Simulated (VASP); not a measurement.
A run of VASP 6.6.1 is set up as follows.

Contents of INCAR:

```
SYSTEM = SnAs
PREC = Accurate
ENCUT = 520
EDIFF = 1E-7
ISMEAR = 0
SIGMA = 0.1
LREAL = .FALSE.
LASPH = .TRUE.
NELM = 80
ALGO = Fast
ISIF = 3
LWAVE = .FALSE.
LCHARG = .FALSE.
GGA = PS
IBRION = 2
NSW = 80
EDIFFG = -0.002
```

File KPOINTS:

```
Automatic mesh
0
G
  8 8 8
  0 0 0
```

File POSCAR:

```
SnAs                                    
1.0
    0.0000000000      2.8593061790      2.8593061790
    2.8593061790     -0.0000000000      2.8593061790
    2.8593061790      2.8593061790     -0.0000000000
  Sn              As            
     1     1
Direct
     0.0000000000000000    0.0000000000000000    0.0000000000000000
     0.5000000000000000    0.5000000000000000    0.5000000000000000
```

Potentials or basis: VASP PAW PBE potentials, release 64 (Sn_d, As).

Run with:

```bash
$ cat potpaw_PBE.64/Sn_d/POTCAR potpaw_PBE.64/As/POTCAR > POTCAR
$ mpirun -np 1 vasp_std > vasp.out
```

(1) Predict the band gap on the k mesh.

Results:

(1) none (metal or under the smearing width).

Timing: the PBEsol cell relaxation behind this (2 atoms in its input) took 52 s of wall time on one MPI rank of AMD EPYC 7R43 (Zen 3). The host was shared with other jobs.
